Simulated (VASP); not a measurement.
# Ti3Nb (Pm-3m) in VASP: notebook

The runs below take Ti3Nb through single point, with PBEsol.

All numbers are computed with VASP 6.6.1; they aren't measurements. Logs are shortened: lines on timing, memory, paths and dates and some standing lists are left out, and cuts for length are marked.

**1. The cell of the first run**

Symmetry: Pm-3m, No. 221, cubic system. The conventional cell has a = 4.133 Å, b = 4.133 Å, c = 4.133 Å, α = 90.00°, β = 90.00°, γ = 90.00°. Ti (site symmetry 4/mmm) has 8 Ti at 2.92 Å and 4 Nb at 2.92 Å within 3.8 Å. Nb (site symmetry m-3m) has 12 Ti at 2.92 Å within 3.8 Å.

**2. Single point, PBEsol**

File INCAR:

```
SYSTEM = Ti3Nb
ALGO = Normal
EDIFF = 1E-6
ENCUT = 500
GGA = PS
GGA_COMPAT = .False.
ISIF = 2
ISMEAR = 1
LASPH = .True.
LCHARG = .True.
LELF = .True.
LREAL = .False.
LVHAR = .True.
LWAVE = .False.
NBANDS = 32
NELM = 120
PREC = Accurate
SIGMA = 0.3
```

File KPOINTS:

```
k-points
0
Gamma
  6 6 6
  0 0 0
```

File POSCAR:

```
Ti3Nb
1.0
    4.1334330000      0.0000000000      0.0000000000
    0.0000000000      4.1334330000      0.0000000000
    0.0000000000      0.0000000000      4.1334330000
Ti Nb
3 1
Direct
    0.0000000000      0.5000000000      0.5000000000
    0.5000000000      0.0000000000      0.5000000000
    0.5000000000      0.5000000000      0.0000000000
    0.0000000000      0.0000000000      0.0000000000
```

Potentials or basis: VASP PAW PBE potentials, release 64 (Ti_sv, Nb_sv).

Launch:

```sh
$ cat potpaw_PBE.64/Ti_sv/POTCAR potpaw_PBE.64/Nb_sv/POTCAR > POTCAR
$ mpirun -np 1 vasp_std > vasp.out
```

OUTCAR:

```text
SYSTEM = Ti3Nb
   EDIFF = 1E-6
   ENCUT = 500
   GGA = PS
   ISIF = 2
   ISMEAR = 1
   LASPH = .True.
   LREAL = .False.
   NELM = 120
   PREC = Accurate

 ion  position               nearest neighbor table
   1  0.000  0.500  0.500-   4 2.92   4 2.92   4 2.92   4 2.92
   2  0.500  0.000  0.500-   4 2.92   4 2.92   4 2.92   4 2.92
   3  0.500  0.500  0.000-   4 2.92   4 2.92   4 2.92   4 2.92
   4  0.000  0.000  0.000-   1 2.92   2 2.92   3 2.92   1 2.92   2 2.92   1 2.92   3 2.92   1 2.92
                             2 2.92   3 2.92   2 2.92   3 2.92

  LATTYP: Found a simple cubic cell.
 ALAT       =     4.1334330000

  Lattice vectors:

 A1 = (   4.1334330000,   0.0000000000,   0.0000000000)
 A2 = (   0.0000000000,   4.1334330000,   0.0000000000)
 A3 = (   0.0000000000,   0.0000000000,   4.1334330000)

Analysis of symmetry for initial positions (statically):
=====================================================================
 Subroutine PRICEL returns:
 Original cell was already a primitive cell.

 Routine SETGRP: Setting up the symmetry group for a
 simple cubic supercell.

 Subroutine GETGRP returns: Found 48 space group operations
 (whereof 48 operations were pure point group operations)
 out of a pool of 48 trial point group operations.

The static configuration has the point symmetry O_h .

Analysis of symmetry for dynamics (positions and initial velocities):
=====================================================================
 Subroutine PRICEL returns:
 Original cell was already a primitive cell.

 Routine SETGRP: Setting up the symmetry group for a
 simple cubic supercell.

 Subroutine GETGRP returns: Found 48 space group operations
 (whereof 48 operations were pure point group operations)
 out of a pool of 48 trial point group operations.

The dynamic configuration has the point symmetry O_h .

 Subroutine INISYM returns: Found 48 space group operations
 (whereof 48 operations are pure point group operations),
 and found     1 'primitive' translations

----------------------------------------------------------------------------------------

                                     Primitive cell

  volume of cell :      70.6208

  direct lattice vectors                    reciprocal lattice vectors
     4.133433000  0.000000000  0.000000000     0.241929650  0.000000000  0.000000000
     0.000000000  4.133433000  0.000000000     0.000000000  0.241929650  0.000000000
     0.000000000  0.000000000  4.133433000     0.000000000  0.000000000  0.241929650

  length of vectors
     4.133433000  4.133433000  4.133433000     0.241929650  0.241929650  0.241929650

  position of ions in fractional coordinates (direct lattice)
     0.000000000  0.500000000  0.500000000
     0.500000000  0.000000000  0.500000000
     0.500000000  0.500000000  0.000000000
     0.000000000  0.000000000  0.000000000

  ion indices of the primitive-cell ions
   primitive index   ion index
                 1           1
                 2           2
                 3           3
                 4           4

----------------------------------------------------------------------------------------

 KPOINTS: k-points

Automatic generation of k-mesh.
 Grid dimensions read from file:
 generate k-points for:    6    6    6

 Generating k-lattice:

  Cartesian coordinates                     Fractional coordinates (reciprocal lattice)
     0.040321608  0.000000000  0.000000000     0.166666667  0.000000000  0.000000000
     0.000000000  0.040321608  0.000000000     0.000000000  0.166666667  0.000000000
     0.000000000  0.000000000  0.040321608     0.000000000  0.000000000  0.166666667

  Length of vectors
     0.040321608  0.040321608  0.040321608

  Shift w.r.t. Gamma in fractional coordinates (k-lattice)
     0.000000000  0.000000000  0.000000000

 Subroutine IBZKPT returns following result:
 ===========================================

 Found     20 irreducible k-points:

 Following reciprocal coordinates:
            Coordinates               Weight
  0.000000  0.000000  0.000000      1.000000
  0.166667  0.000000  0.000000      6.000000
  0.333333  0.000000  0.000000      6.000000
  0.500000  0.000000  0.000000      3.000000
  0.166667  0.166667  0.000000     12.000000
  0.333333  0.166667  0.000000     24.000000
[... 12 lines left out ...]
  0.500000  0.500000  0.333333      6.000000
  0.500000  0.500000  0.500000      1.000000
   k-points           NKPTS =     20   k-points in BZ     NKDIM =     20   number of bands    NBANDS=     32
   number of dos      NEDOS =    301   number of ions     NIONS =      4
   total plane-waves  NPLWV =  27000
   dimension x,y,z NGX =    30 NGY =   30 NGZ =   30
   dimension x,y,z NGXF=    60 NGYF=   60 NGZF=   60
   ions per type =               3   1
   NGX,Y,Z   is equivalent  to a cutoff of  12.07, 12.07, 12.07 a.u.
   NGXF,Y,Z  is equivalent  to a cutoff of  24.13, 24.13, 24.13 a.u.
 SYSTEM =  Ti3Nb
   PREC   = accura    normal or accurate (medium, high low for compatibility)
   ISTART =      0    job   : 0-new  1-cont  2-samecut
   ICHARG =      2    charge: 1-file 2-atom 10-const
   ISPIN  =      1    spin polarized calculation?
   LNONCOLLINEAR =      F non collinear calculations
   LSORBIT =      F    spin-orbit coupling
   LASPH  =      T    aspherical Exc in radial PAW
   ENCUT  =  500.0 eV  36.75 Ry    6.06 a.u.   7.54  7.54  7.54*2*pi/ulx,y,z
   NELM   =    120;   NELMIN=  2; NELMDL= -5     # of ELM steps
   EDIFF  = 0.1E-05   stopping-criterion for ELM
   LREAL  =      F    real-space projection
   EDIFFG = 0.1E-04   stopping-criterion for IOM
   NSW    =      0    number of steps for IOM
   IBRION =     -1    ionic relax: 0-MD 1-quasi-New 2-CG
   NFREE  =      0    steps in history (QN), initial steepest desc. (CG)
   ISIF   =      2    stress and relaxation
   ISYM   =      2    0-nonsym 1-usesym 2-fastsym
   POTIM  = 0.5000    time-step for ionic-motion
   TEBEG  =    0.0;   TEEND  =   0.0 temperature during run
   PSTRESS=    0.0 pullay stress
   NELECT =      49.0000    total number of electrons
   NUPDOWN=      -1.0000    fix difference up-down
   EMIN   =  10.00;   EMAX   =-10.00  energy-range for DOS
   EFERMI =   0.00;   METHOD = LEGACY
   ISMEAR =     1;   SIGMA  =   0.30  broadening in eV -4-tet -1-fermi 0-gaus
   EFERMI_NEDOS =   21; number of points for ismear=-14 and -15
   IALGO  =     38    algorithm
   IMIX   =      4    mixing-type and parameters
     AMIX     =   0.40;   BMIX     =  1.00
     AMIX_MAG =   1.60;   BMIX_MAG =  1.00
  volume/ion in A,a.u.               =      17.66       119.14
  Fermi-wavevector in a.u.,A,eV,Ry     =   1.449314  2.738807 28.579206  2.100512
  Thomas-Fermi vector in A             =   2.567055
   LORBIT       =      0    0 simple, 1 ext, 2 COOP (PROOUT), +10 PAW based schemes
   GGA     = PS    functional components
   LHFCALC =     F    Hartree Fock is set to
   AEXX    =    0.0000 exact exchange contribution
   IVDW    =     0    specifies the selected vdW correction
   LEPSILON=     F    determine dielectric tensor
   LRPA    =     F    only Hartree local field effects (RPA)
 non-spin polarized calculation
 Methfessel and Paxton  Order N= 1 SIGMA  =   0.30
  energy-cutoff  :      500.00
  volume of cell :       70.62
 maximum number of plane-waves:      1856
   NGX = 15   NGY = 15   NGZ = 15

 number of electron      49.0000026 magnetization

 Free energy of the ion-electron system (eV)
  ---------------------------------------------------
  ext. energy  EPLUGINS =         0.00000000
  ---------------------------------------------------
  free energy    TOTEN  =       -35.56858634 eV

  energy without entropy =      -35.57869687  energy(sigma->0) =      -35.57195652

 E-fermi :   8.8917     XC(G=0): -11.8645

 val. band max:        8.8852463722   @ k =   0.3333   0.3333   0.1667
 cond. band min:       8.9402634692   @ k =   0.5000   0.5000   0.3333
 fundamental gap:      0.0550170971
 Fermi energy:         8.8916707737

 k-point     1 :       0.0000    0.0000    0.0000
  band No.  band energies     occupation
      1     -47.6616      2.00000
      2     -47.5415      2.00000
      3     -47.5415      2.00000
      4     -45.4591      2.00000
      5     -24.1888      2.00000
      6     -24.1888      2.00000
[... 24 lines left out ...]
     31      11.8695     -0.00000
     32      12.2879     -0.00000

 k-point     2 :       0.1667    0.0000    0.0000
  band No.  band energies     occupation
      1     -47.6541      2.00000
      2     -47.5484      2.00000
      3     -47.5414      2.00000
      4     -45.4597      2.00000
      5     -24.1687      2.00000
      6     -24.1687      2.00000
[... 24 lines left out ...]
     31      11.4043     -0.00000
     32      12.0229     -0.00000

 k-point     3 :       0.3333    0.0000    0.0000
  band No.  band energies     occupation
      1     -47.6348      2.00000
      2     -47.5665      2.00000
      3     -47.5412      2.00000
      4     -45.4611      2.00000
      5     -24.1184      2.00000
      6     -24.1184      2.00000
[... 24 lines left out ...]
     31      11.2540     -0.00000
     32      11.6149     -0.00000

 k-point     4 :       0.5000    0.0000    0.0000
  band No.  band energies     occupation
      1     -47.6191      2.00000
      2     -47.5815      2.00000
      3     -47.5411      2.00000
      4     -45.4617      2.00000
      5     -24.0810      2.00000
      6     -24.0810      2.00000
[... 514 lines left out ...]
     31       9.8320     -0.00009
     32       9.8984     -0.00002

 k-point    19 :       0.5000    0.5000    0.3333
  band No.  band energies     occupation
      1     -47.5795      2.00000
      2     -47.5795      2.00000
      3     -47.5795      2.00000
      4     -45.4618      2.00000
      5     -24.2589      2.00000
      6     -24.1798      2.00000
[... 24 lines left out ...]
     31       9.6602     -0.00175
     32       9.6631     -0.00167

 k-point    20 :       0.5000    0.5000    0.5000
  band No.  band energies     occupation
      1     -47.5794      2.00000
      2     -47.5794      2.00000
      3     -47.5794      2.00000
      4     -45.4615      2.00000
      5     -24.2915      2.00000
      6     -24.1928      2.00000
[... 24 lines left out ...]
     31       9.7944     -0.00018
     32       9.7944     -0.00018

------------------------ aborting loop because EDIFF is reached ----------------------------------------

  FORCE on cell =-STRESS in cart. coord.  units (eV):
  Direction    XX          YY          ZZ          XY          YZ          ZX
  --------------------------------------------------------------------------------------
  -------------------------------------------------------------------------------------
  Total       -2.3908964     -2.3908964     -2.3908964     -0.0000000     -0.0000000      0.0000000
  in kB      -54.2423660    -54.2423660    -54.2423660     -0.0000000     -0.0000000      0.0000000
  external PRESSURE =     -54.2423660 kB  Pullay stress =       0.0000000 kB

 VOLUME and BASIS-vectors are now :
 -----------------------------------------------------------------------------
  energy-cutoff  :      500.00
  volume of cell :       70.62
      direct lattice vectors                 reciprocal lattice vectors
     4.133433000  0.000000000  0.000000000     0.241929650  0.000000000  0.000000000
     0.000000000  4.133433000  0.000000000     0.000000000  0.241929650  0.000000000
     0.000000000  0.000000000  4.133433000     0.000000000  0.000000000  0.241929650

 POSITION                                       TOTAL-FORCE (eV/Angst)
 -----------------------------------------------------------------------------------
      0.00000      2.06672      2.06672         0.000000      0.000000      0.000000
      2.06672      0.00000      2.06672         0.000000      0.000000      0.000000
      2.06672      2.06672      0.00000         0.000000      0.000000      0.000000
      0.00000      0.00000      0.00000         0.000000      0.000000      0.000000
 -----------------------------------------------------------------------------------
    total drift:                                0.000000      0.000000     -0.000000

  FREE ENERGIE OF THE ION-ELECTRON SYSTEM (eV)
  ---------------------------------------------------
  free  energy   TOTEN  =       -35.5685863449 eV

  energy  without entropy=      -35.5786968659  energy(sigma->0) =      -35.57195652
```

It took 52 s on 1 thread of Intel Xeon 8481C, shared host; peak memory 0.19 GiB.

What came out:

```
Free energy            : -35.5686 eV
Pressure               : -5.4 GPa
Band gap on the k mesh : zero (an odd number of electrons rules out a gap without spin polarisation)
```

Caveat: the cell stands under tension; the PAW data sets were made with another functional, which shifts forces and pressure a little.

(Part 1 of 2 ends here.)

The gap in the log of VASP goes by the Fermi energy; the results here count the filled bands.